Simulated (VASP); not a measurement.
# ZnO: relaxation of the cell

ZnO, P6_3mc (no. 186), 4 atoms in the cell. PBEsol; PAW potentials Zn, O (PBE set).

## Input

INCAR.step1:
```
SYSTEM = ZnO
PREC = Accurate
ENCUT = 720
EDIFF = 1E-8
ISMEAR = 0
SIGMA = 0.02
LREAL = .FALSE.
LASPH = .TRUE.
ALGO = Normal
NELM = 120
LWAVE = .FALSE.
LCHARG = .FALSE.
GGA = PS
IBRION = 2
ISIF = 3
NSW = 60
EDIFFG = -0.005
KPAR = 4
```

INCAR.step2, as INCAR.step1 but for:
```
- IBRION = 2
- EDIFFG = -0.005
+ IBRION = 1
+ EDIFFG = -0.001
```

KPOINTS:
```
k-points
0
Gamma
  12 12 6
```

POSCAR.step1:
```
ZnO
1.0
    3.2493080000      0.0000000000      0.0000000000
   -1.6246540000      2.8139832727      0.0000000000
    0.0000000000      0.0000000000      5.2057090000
Zn O
2 2
Direct
    0.6666666667      0.3333333333      0.0000000000
    0.3333333333      0.6666666667      0.5000000000
    0.3333333333      0.6666666667      0.8790100000
    0.6666666667      0.3333333333      0.3790100000
```

Commands (each step's output is kept before the next begins):
```
cat potpaw_PBE.64/Zn/POTCAR potpaw_PBE.64/O/POTCAR > POTCAR
cp INCAR.step1 INCAR
cp POSCAR.step1 POSCAR
mpirun -np 4 vasp_std > vasp.out
cp CONTCAR POSCAR
cp INCAR.step2 INCAR
mpirun -np 4 vasp_std > vasp.out
```

## Result

- Volume (A^3): 47.389
- Pressure left (GPa): 0.00
- Ionic steps: 13
- SCF steps in all: 113

Ionic steps (each pass sets up its plane waves anew for its first cell):

| Pass | Step | Energy (eV) | Largest force (eV/A) | Volume (A^3/atom) | Pressure (GPa) | SCF steps |
|---|---|---|---|---|---|---|
| 1 | 1 | -19.41884 | 0.0649 | 11.8996 | -0.62 | 18 |
| 1 | 2 | -19.42023 | 0.0312 | 11.8203 | 0.35 | 10 |
| 1 | 3 | -19.42040 | 0.0074 | 11.8401 | 0.10 | 8 |
| 1 | 4 | -19.42040 | 0.0059 | 11.8413 | 0.09 | 5 |
| 1 | 5 | -19.42045 | 0.0103 | 11.8515 | -0.04 | 8 |
| 1 | 6 | -19.42045 | 0.0124 | 11.8562 | -0.10 | 8 |
| 1 | 7 | -19.42049 | 0.0105 | 11.8538 | -0.07 | 7 |
| 1 | 8 | -19.42052 | 0.0064 | 11.8492 | -0.02 | 8 |
| 1 | 9 | -19.42052 | 0.0060 | 11.8488 | -0.01 | 5 |
| 1 | 10 | -19.42052 | 0.0022 | 11.8471 | 0.01 | 7 |
| 2 | 11 | -19.42019 | 0.0021 | 11.8471 | 0.01 | 18 |
| 2 | 12 | -19.42019 | 0.0010 | 11.8482 | -0.01 | 6 |
| 2 | 13 | -19.42019 | 0.0002 | 11.8473 | 0.00 | 5 |

The volume after each pass is 11.8471, 11.8473 A^3/atom.

VASP 6.6.1 took 120 s on 4 cores (Intel Xeon 6975P-C (Granite Rapids)), a shared host.
